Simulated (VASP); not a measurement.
# CdS (Greenockite): exact exchange and RPA correlation, part 2 of 4

How do cheaper functionals compare with the RPA for CdS (Greenockite), and at what cost? The scan starts from a database cell, scaled to the smallest volume of the series. The cell is of the wurtzite type, one of the forms listed for this formula. Left out of this account: 1 further run (self-consistent run: the chain at volume ratio 1.02 didn't finish). The start is a cell from a database of measured crystal structures.

VASP 6.6.1, plane waves and PAW; the level of theory is named at each step.

So far. Step 3 (Exact exchange, volume ratio 0.92): The Hartree-Fock energy on these orbitals is -5.7730 eV an atom. Step 4 (Empty bands, volume ratio 0.92): WAVECAR now holds 1200 bands for 36 electrons. Its independent-particle dielectric tensor has xx, yy, zz = 12.0, 12.0, 11.1 on this mesh, which isn't tested for convergence in mesh or bands and lacks local fields.

The database entry behind the starting cell differs from later determinations by our own check (about 0.35 % long), so it need not match the best structure at ambient conditions.

## 5. RPA correlation, volume ratio 0.92

This step: RPA correlation on LDA orbitals; plane waves and PAW (Cd_GW, S_GW) (VASP 6.6.1).

The RPA correlation energy follows from the response function on imaginary frequencies; VASP computes it for a row of response cutoffs and extrapolates.

Contents of INCAR:

```
SYSTEM = CdS
PREC = Accurate
ENCUT = 350
ISMEAR = 0
SIGMA = 0.05
LREAL = .FALSE.
GGA = CA
NBANDS = 1200
ALGO = ACFDT
ENCUTGW = 200
NOMEGA = 12
PRECFOCK = Fast
LWAVE = .FALSE.
LCHARG = .FALSE.
```

Contents of POSCAR:

```
CdS
1.0
    4.0362436288      0.0000000000      0.0000000000
   -2.0181218144      3.4954895184      0.0000000000
    0.0000000000      0.0000000000      6.5523309222
Cd S
2 2
Direct
    0.6666666667      0.3333333333      0.5000000000
    0.3333333333      0.6666666667      0.0000000000
    0.6666666667      0.3333333333      0.8750000000
    0.3333333333      0.6666666667      0.3750000000
```

Contents of KPOINTS:

```
Automatic mesh
0
Gamma
4 4 2
0 0 0
```

PAW data sets: Cd_GW and S_GW (LDA family, release 64).

The run is started by

```
$ mpirun -np 4 vasp_std
```

Output:

```text
[banner, memory and clock lines left out]
running    4 mpi-ranks, on    1 nodes
 distrk:  each k-point on    4 cores,    1 groups
 distr:  one band on    1 cores,    4 groups

 POSCAR found type information on POSCAR CdS
 POSCAR found :  2 types and       4 ions
 LDA part: xc-table for (Slater(with rela. corr.)+CA(PZ))
 , standard interpolation
 found WAVECAR, reading the header
 POSCAR, INCAR and KPOINTS ok, starting setup
 FFT: planning ... GRIDC
 FFT: planning ... GRID_SOFT
 FFT: planning ... GRID
 reading WAVECAR
 the WAVECAR file was read successfully
 initial charge from wavefunction
 available memory per node:    110.84 GB, setting MAXMEM to    113496

 The Fermi energy was updated, please check that it is located mid-gap
 values below the HOMO (VB) or above the LUMO (CB) will cause erroneous energies
 E-fermi :   3.7383

 the WAVEDER file was read successfully
 set NWRITE>2 for more details about minimax calculation
 number of imaginary grid points requested:      12
 number of distinct grids requested:  1
 quadrature errors minimized for energies in [ 0.111E+01, 0.327E+03 ]
 bosonic grid (T=0, re) determined with error: 0.8655E-07
 bosonic grid (re): 0.8655E-07
       0.2656       0.8648       1.6921       2.9877       5.1586
       8.9390      15.7040      28.1168      51.5423      97.5624
     196.0536     478.3322
energies w=
    0.000    0.266    0.000    0.865    0.000    1.692    0.000    2.988
    0.000    5.159    0.000    8.939    0.000   15.704    0.000   28.117
    0.000   51.542    0.000   97.562    0.000  196.054    0.000  478.332
 responsefunction array rank=     604
 LDA part: xc-table for (Slater(with rela. corr.)+CA(PZ))
 , standard interpolation

 min. memory requirement per mpi rank    366.2 MB, per node   1464.9 MB

 allocating   3 responsefunctions rank=   604
 shmem allocating  12 responsefunctions rank=   604
 response function shared by NCSHMEM nodes    1
 Doing            3  frequencies on each core in blocks of           12
NQ=   1    0.0000    0.0000    0.0000,
|.........|.........|.........|.........
 performed       8169000 updates of chi_q(r,r)
 total number of BLAS operations      22828.96 Gflops
NQ=   2    0.2500    0.0000    0.0000,
|.........|.........|.........|.........
 performed      16338000 updates of chi_q(r,r)
 total number of BLAS operations      46201.91 Gflops
NQ=   3    0.5000    0.0000    0.0000,
|.........|.........|.........|.........
 performed      24507000 updates of chi_q(r,r)
 total number of BLAS operations      68799.70 Gflops
NQ=   4    0.2500    0.2500    0.0000,
|.........|.........|.........|.........
 performed      32676000 updates of chi_q(r,r)
 total number of BLAS operations      91320.68 Gflops
NQ=   5    0.0000    0.0000    0.5000,
|.........|.........|.........|.........
 performed      40845000 updates of chi_q(r,r)
 total number of BLAS operations     115165.01 Gflops
NQ=   6    0.2500    0.0000    0.5000,
|.........|.........|.........|.........
 performed      49014000 updates of chi_q(r,r)
 total number of BLAS operations     138381.88 Gflops
NQ=   7    0.5000    0.0000    0.5000,
|.........|.........|.........|.........
 performed      57183000 updates of chi_q(r,r)
 total number of BLAS operations     160979.67 Gflops
NQ=   8    0.2500    0.2500    0.5000,
|.........|.........|.........|.........
 performed      65352000 updates of chi_q(r,r)
 total number of BLAS operations     183577.45 Gflops
 entering main loop
```

Elapsed: 17 min, on 4 MPI ranks of Intel Xeon 6975P-C (Granite Rapids), shared host; peak memory 1.8 GiB; 70 min of CPU time.

From OUTCAR (step 5):

```text
   k-points           NKPTS =      8   k-points in BZ     NKDIM =     32   number of bands    NBANDS=   1200

   NELECT =      36.0000    total number of electrons

 E-fermi :   3.7383

 Hartree contr. to MP2           -2.304459      0.000000

 Hartree contr. to MP2          -13.306670      0.000000

 Hartree contr. to MP2           -6.424113      0.000000

 Hartree contr. to MP2          -12.888483      0.000000

      cutoff energy     smooth cutoff   RPA   correlation   Hartree contr. to MP2

      cutoff energy     smooth cutoff   RPA   correlation   Hartree contr. to MP2
---------------------------------------------------------------------------------
            200.000           160.000      -45.9278455197      -70.3484682417
            190.476           152.381      -45.6831132455      -70.0652585615
            181.406           145.125      -45.4144023874      -69.7506377947
            172.768           138.214      -45.1215616340      -69.4036818206
            164.541           131.632      -44.8049358368      -69.0237883507
            156.705           125.364      -44.4609718868      -68.6057841304
            149.243           119.394      -44.0871306740      -68.1459309226
            142.136           113.709      -43.6888189757      -67.6498220245
  linear regression

  converged value                          -49.2907141902      -74.4166887579

[... 8 parts as in an earlier step ...]

[... 1 further part left out ...]
```

This step gave:

```yaml
rpa_correlation_energy: -49.29 eV
```

Extrapolated by the program to an infinite response cutoff, the correlation energy is -12.323 eV an atom. With exact exchange the total is -18.0957 eV an atom.

## 6. Comparison: r2SCAN, volume ratio 0.92

This step: r2SCAN; plane waves and PAW (Cd_GW, S_GW) (VASP 6.6.1).

For comparison the same cell is computed with r2SCAN.

Contents of INCAR:

```
SYSTEM = CdS
PREC = Accurate
ENCUT = 350
EDIFF = 1E-06
NELM = 100
ISMEAR = 0
SIGMA = 0.05
LREAL = .FALSE.
ALGO = Normal
METAGGA = R2SCAN
LASPH = .TRUE.
NBANDS = 24
LWAVE = .FALSE.
LCHARG = .FALSE.
KPAR = 4
```

POSCAR is that of step 5.

KPOINTS is that of step 5.

The run is started by

```
$ mpirun -np 4 vasp_std
```

Output:

```text
[banner, memory and clock lines left out]
running    4 mpi-ranks, on    1 nodes
 distrk:  each k-point on    1 cores,    4 groups
 distr:  one band on    1 cores,    1 groups

 POSCAR found type information on POSCAR CdS
 POSCAR found :  2 types and       4 ions
|                                                                             |
|               ----> ADVICE to this user running VASP <----                  |
|                                                                             |
|     You enforced a specific xc type in the INCAR file but a different       |
|     [... a line on the potential file left out ...]
|     I HOPE YOU KNOW WHAT YOU ARE DOING!                                     |
|                                                                             |

 LDA part: xc-table for (None), standard interpolation
 POSCAR, INCAR and KPOINTS ok, starting setup
 FFT: planning ... GRIDC
 FFT: planning ... GRID_SOFT
 FFT: planning ... GRID
 WAVECAR not read
 entering main loop
       N       E                     dE             d eps       ncg     rms          rms(c)
DAV:   1    -0.592496475940E+03   -0.59250E+03   -0.14686E+04   392   0.107E+03
DAV:   2    -0.802327706953E+03   -0.20983E+03   -0.20502E+03   552   0.357E+02
DAV:   3    -0.813536729838E+03   -0.11209E+02   -0.11156E+02   576   0.803E+01
DAV:   4    -0.814090787745E+03   -0.55406E+00   -0.55387E+00   640   0.172E+01
DAV:   5    -0.814107267623E+03   -0.16480E-01   -0.16478E-01   616   0.271E+00    0.119E+01
DAV:   6    -0.805151292428E+03    0.89560E+01   -0.60033E+00   472   0.310E+01    0.133E+01
DAV:   7    -0.805098515557E+03    0.52777E-01   -0.81732E-01   488   0.682E+00    0.871E+00
DAV:   8    -0.805110170621E+03   -0.11655E-01   -0.15346E-01   560   0.399E+00    0.257E+00
DAV:   9    -0.805113051058E+03   -0.28804E-02   -0.42385E-02   544   0.144E+00    0.258E-01
DAV:  10    -0.805112870164E+03    0.18089E-03   -0.29948E-03   664   0.466E-01    0.196E-01
DAV:  11    -0.805112603563E+03    0.26660E-03   -0.12617E-03   504   0.344E-01    0.313E-02
DAV:  12    -0.805112638557E+03   -0.34995E-04   -0.17455E-04   608   0.109E-01    0.439E-02
DAV:  13    -0.805112632159E+03    0.63981E-05   -0.83808E-05   552   0.809E-02    0.345E-03
DAV:  14    -0.805112631372E+03    0.78706E-06   -0.26271E-06   432   0.161E-02
   1 F= -.80511263E+03 E0= -.80511263E+03  d E =-.807591E-14
```

Wall time 11 s (4 MPI ranks); peak memory 0.73 GiB.

Parts of OUTCAR (step 6):

```text
   NELECT =      36.0000    total number of electrons

 E-fermi :   3.4241

 k-point     1 :       0.0000    0.0000    0.0000
  band No.  band energies     occupation
    ...
     14       2.2707      2.00000
     15       2.2707      2.00000
     16       3.1137      2.00000
     17       3.1686      2.00000
     18       3.1686      2.00000
     19       5.0150      0.00000
     20       6.5216      0.00000
     21      10.1212      0.00000
     22      10.1212      0.00000
     23      10.4631      0.00000
    ...

  Total        3.5598822      3.5598822      3.9382303      0.0000000      0.0000000      0.0000000
  in kB       61.6971359     61.6971359     68.2543749      0.0000000      0.0000000      0.0000000
  external PRESSURE =      63.8828822 kB  Pullay stress =       0.0000000 kB

 POSITION                                       TOTAL-FORCE (eV/Angst)
 -----------------------------------------------------------------------------------
      2.01812      1.16516      3.27617         0.000000     -0.000000     -0.072887
     -0.00000      2.33033      0.00000        -0.000000      0.000000     -0.072887
      2.01812      1.16516      5.73329         0.000000      0.000000      0.072887
     -0.00000      2.33033      2.45712         0.000000      0.000000      0.072887
 -----------------------------------------------------------------------------------
    total drift:                               -0.000001     -0.000001     -0.000979

  FREE ENERGIE OF THE ION-ELECTRON SYSTEM (eV)
  ---------------------------------------------------
  free  energy   TOTEN  =      -805.1126313721 eV

  energy  without entropy=     -805.1126313721  energy(sigma->0) =     -805.11263137

[... 9 parts as in an earlier step ...]

[... 7 further parts left out ...]
```

The PAW data sets were made with LDA, a small mismatch for this functional.

This step gave:

| Property | Result |
| --- | --- |
| free energy (TOTEN) | -805.1126 eV |
| Fermi energy | 3.424 eV |
| pressure | 6.388 GPa |
| gap on the k-mesh | 1.846 eV |
| least direct gap on the k-mesh | 1.846 eV |

Its energy is -201.2782 eV an atom, on a zero of its own.

## 7. Orbitals for comparison: HSE06, volume ratio 0.92

This step: LDA; plane waves and PAW (Cd_GW, S_GW) (VASP 6.6.1).

A hybrid converges faster from good orbitals, so a cheap LDA run writes WAVECAR first.

Contents of INCAR:

```
SYSTEM = CdS
PREC = Accurate
ENCUT = 350
EDIFF = 1E-05
NELM = 100
ISMEAR = 0
SIGMA = 0.05
LREAL = .FALSE.
ALGO = Normal
GGA = CA
NBANDS = 24
LORBIT = 11
LWAVE = .TRUE.
LCHARG = .FALSE.
KPAR = 4
```

POSCAR is that of step 6.

KPOINTS is that of step 6.

The run is started by

```
$ mpirun -np 4 vasp_std
```

Output:

```text
[... set-up lines as in an earlier step ...]
 entering main loop
       N       E                     dE             d eps       ncg     rms          rms(c)
[... 11 cycles as in an earlier step ...]
DAV:  12    -0.148411716848E+02   -0.38548E-05   -0.82599E-05   584   0.890E-02
   1 F= -.14841172E+02 E0= -.14841172E+02  d E =-.365949E-14
 writing wavefunctions
```

The job ended after 2.6 s (4 MPI ranks; peak memory 0.59 GiB).

Parts of OUTCAR (step 7):

```text
   NELECT =      36.0000    total number of electrons

 E-fermi :   3.4429

 k-point     1 :       0.0000    0.0000    0.0000
  band No.  band energies     occupation
    ...
     14       2.2812      2.00000
     15       2.2812      2.00000
     16       3.1230      2.00000
     17       3.1835      2.00000
     18       3.1835      2.00000
     19       4.2947      0.00000
     20       5.8234      0.00000
     21       9.4144      0.00000
     22       9.4144      0.00000
     23       9.7438      0.00000
    ...

  Total        1.1387279      1.1387279      1.4668026      0.0000000     -0.0000000     -0.0000000
  in kB       19.7355548     19.7355548     25.4214928      0.0000000     -0.0000000     -0.0000000
  external PRESSURE =      21.6308675 kB  Pullay stress =       0.0000000 kB

 POSITION                                       TOTAL-FORCE (eV/Angst)
 -----------------------------------------------------------------------------------
      2.01812      1.16516      3.27617        -0.000000     -0.000000     -0.063642
     -0.00000      2.33033      0.00000         0.000000     -0.000000     -0.063642
      2.01812      1.16516      5.73329        -0.000000      0.000000      0.063642
     -0.00000      2.33033      2.45712         0.000000     -0.000000      0.063642
 -----------------------------------------------------------------------------------
    total drift:                               -0.000000     -0.000000     -0.000484

  FREE ENERGIE OF THE ION-ELECTRON SYSTEM (eV)
  ---------------------------------------------------
  free  energy   TOTEN  =       -14.8411716848 eV

  energy  without entropy=      -14.8411716848  energy(sigma->0) =      -14.84117168

[... 9 parts as in an earlier step ...]

[... 8 further parts left out ...]
```

This step gave:

```yaml
free_energy_toten: -14.84 eV
fermi_energy: 3.443 eV
pressure: 2.163 GPa
gap_on_the_k_mesh: 1.111 eV
least_direct_gap_on_the_k_mesh: 1.111 eV
```

The run ends at a pressure of 2.16 GPa, with forces up to 0.064 eV/Å.

## 8. Comparison: HSE06, volume ratio 0.92

This step: HSE06; plane waves and PAW (Cd_GW, S_GW) (VASP 6.6.1).

For comparison the same cell is computed with HSE06.

Contents of INCAR:

```
SYSTEM = CdS
PREC = Accurate
ENCUT = 350
EDIFF = 1E-06
NELM = 100
ISMEAR = 0
SIGMA = 0.05
LREAL = .FALSE.
ALGO = Normal
LHFCALC = .TRUE.
AEXX = 0.25
GGA = PE
HFSCREEN = 0.2
LASPH = .TRUE.
NBANDS = 24
PRECFOCK = Fast
LWAVE = .FALSE.
LCHARG = .FALSE.
KPAR = 4
```

POSCAR is that of step 7.

KPOINTS is that of step 7.

The WAVECAR or CHGCAR of an earlier step is read.

The run is started by

```
$ mpirun -np 4 vasp_std
```

Output:

```text
[banner, memory and clock lines left out]
running    4 mpi-ranks, on    1 nodes
 distrk:  each k-point on    1 cores,    4 groups
 distr:  one band on    1 cores,    1 groups

 POSCAR found type information on POSCAR CdS
 POSCAR found :  2 types and       4 ions
 [... a notice as in an earlier step ...]

 LDA part: xc-table for (Slater+PW92), standard interpolation
 found WAVECAR, reading the header
 POSCAR, INCAR and KPOINTS ok, starting setup
 FFT: planning ... GRIDC
 FFT: planning ... GRID_SOFT
 FFT: planning ... GRID
 reading WAVECAR
 the WAVECAR file was read successfully
 initial charge from wavefunction
 entering main loop
       N       E                     dE             d eps       ncg     rms          rms(c)
DAV:   1    -0.151529372186E+02   -0.15153E+02   -0.21667E+00   472   0.143E+01    0.375E+00
DAV:   2    -0.151419797468E+02    0.10957E-01   -0.22370E-01   648   0.516E+00    0.116E+00
DAV:   3    -0.151300636015E+02    0.11916E-01   -0.34416E-02   536   0.184E+00    0.389E-01
DAV:   4    -0.151287001269E+02    0.13635E-02   -0.61842E-03   632   0.598E-01    0.213E-01
DAV:   5    -0.151285267105E+02    0.17342E-03   -0.77900E-04   600   0.190E-01    0.138E-01
DAV:   6    -0.151284356490E+02    0.91061E-04   -0.71271E-05   568   0.707E-02    0.893E-02
DAV:   7    -0.151283973444E+02    0.38305E-04   -0.18643E-05   560   0.332E-02    0.562E-02
DAV:   8    -0.151283862108E+02    0.11134E-04   -0.96837E-06   528   0.205E-02    0.347E-02
DAV:   9    -0.151283836203E+02    0.25905E-05   -0.34933E-06   512   0.126E-02    0.216E-02
DAV:  10    -0.151283832341E+02    0.38617E-06   -0.12564E-06   400   0.855E-03
   1 F= -.15128383E+02 E0= -.15128383E+02  d E =-.178397E-14
```

Wall time 52 s (4 MPI ranks); peak memory 1.1 GiB; 3.4 min of CPU time.

Parts of OUTCAR (step 8):

```text
   NELECT =      36.0000    total number of electrons

  exchange ACFDT corr.  =         0.00000000  see jH, gK, PRB 81, 115126

 E-fermi :   3.0144

 k-point     1 :       0.0000    0.0000    0.0000
  band No.  band energies     occupation
    ...
     14       1.8068      2.00000
     15       1.8068      2.00000
     16       2.7011      2.00000
     17       2.7516      2.00000
     18       2.7516      2.00000
     19       5.2046      0.00000
     20       6.7714      0.00000
     21      10.4138      0.00000
     22      10.4138      0.00000
     23      10.7568      0.00000
    ...

 POSITION                                       TOTAL-FORCE (eV/Angst)
 -----------------------------------------------------------------------------------
      2.01812      1.16516      3.27617         0.000000      0.000000     -0.078670
     -0.00000      2.33033      0.00000        -0.000000     -0.000000     -0.078670
      2.01812      1.16516      5.73329         0.000000      0.000000      0.078670
     -0.00000      2.33033      2.45712        -0.000000     -0.000000      0.078670
 -----------------------------------------------------------------------------------
    total drift:                               -0.000010     -0.000031     -0.000249

  FREE ENERGIE OF THE ION-ELECTRON SYSTEM (eV)
  ---------------------------------------------------
  free  energy   TOTEN  =       -15.1283832341 eV

  energy  without entropy=      -15.1283832341  energy(sigma->0) =      -15.12838323

[... 9 parts as in an earlier step ...]

[... 7 further parts left out ...]
```

The k-mesh is coarse for exact exchange; levels may shift by about 0.1 eV on a finer one.

This step gave:

```yaml
free_energy_toten: -15.13 eV
fermi_energy: 3.014 eV
gap_on_the_k_mesh: 2.453 eV
least_direct_gap_on_the_k_mesh: 2.453 eV
```

Its energy is -3.7821 eV an atom, on a zero of its own.

[end of part 2 of 4]

[Lines on the potential files, build, host, timing and source positions are cut from VASP's logs without a mark.]

[Logs are printed without paths, hosts, clocks, repeated set-up lines and the standing remarks that a program may print on its own settings, such as how far it seeks lower states.]

[Hosts, paths, dates, database ids (printed as entryN), source tags and the programs' standing remarks are cut or masked in the printed files.]

[Pressures printed for these runs are not shown converged in the cutoff: they can be off by several GPa and have the wrong sign.]
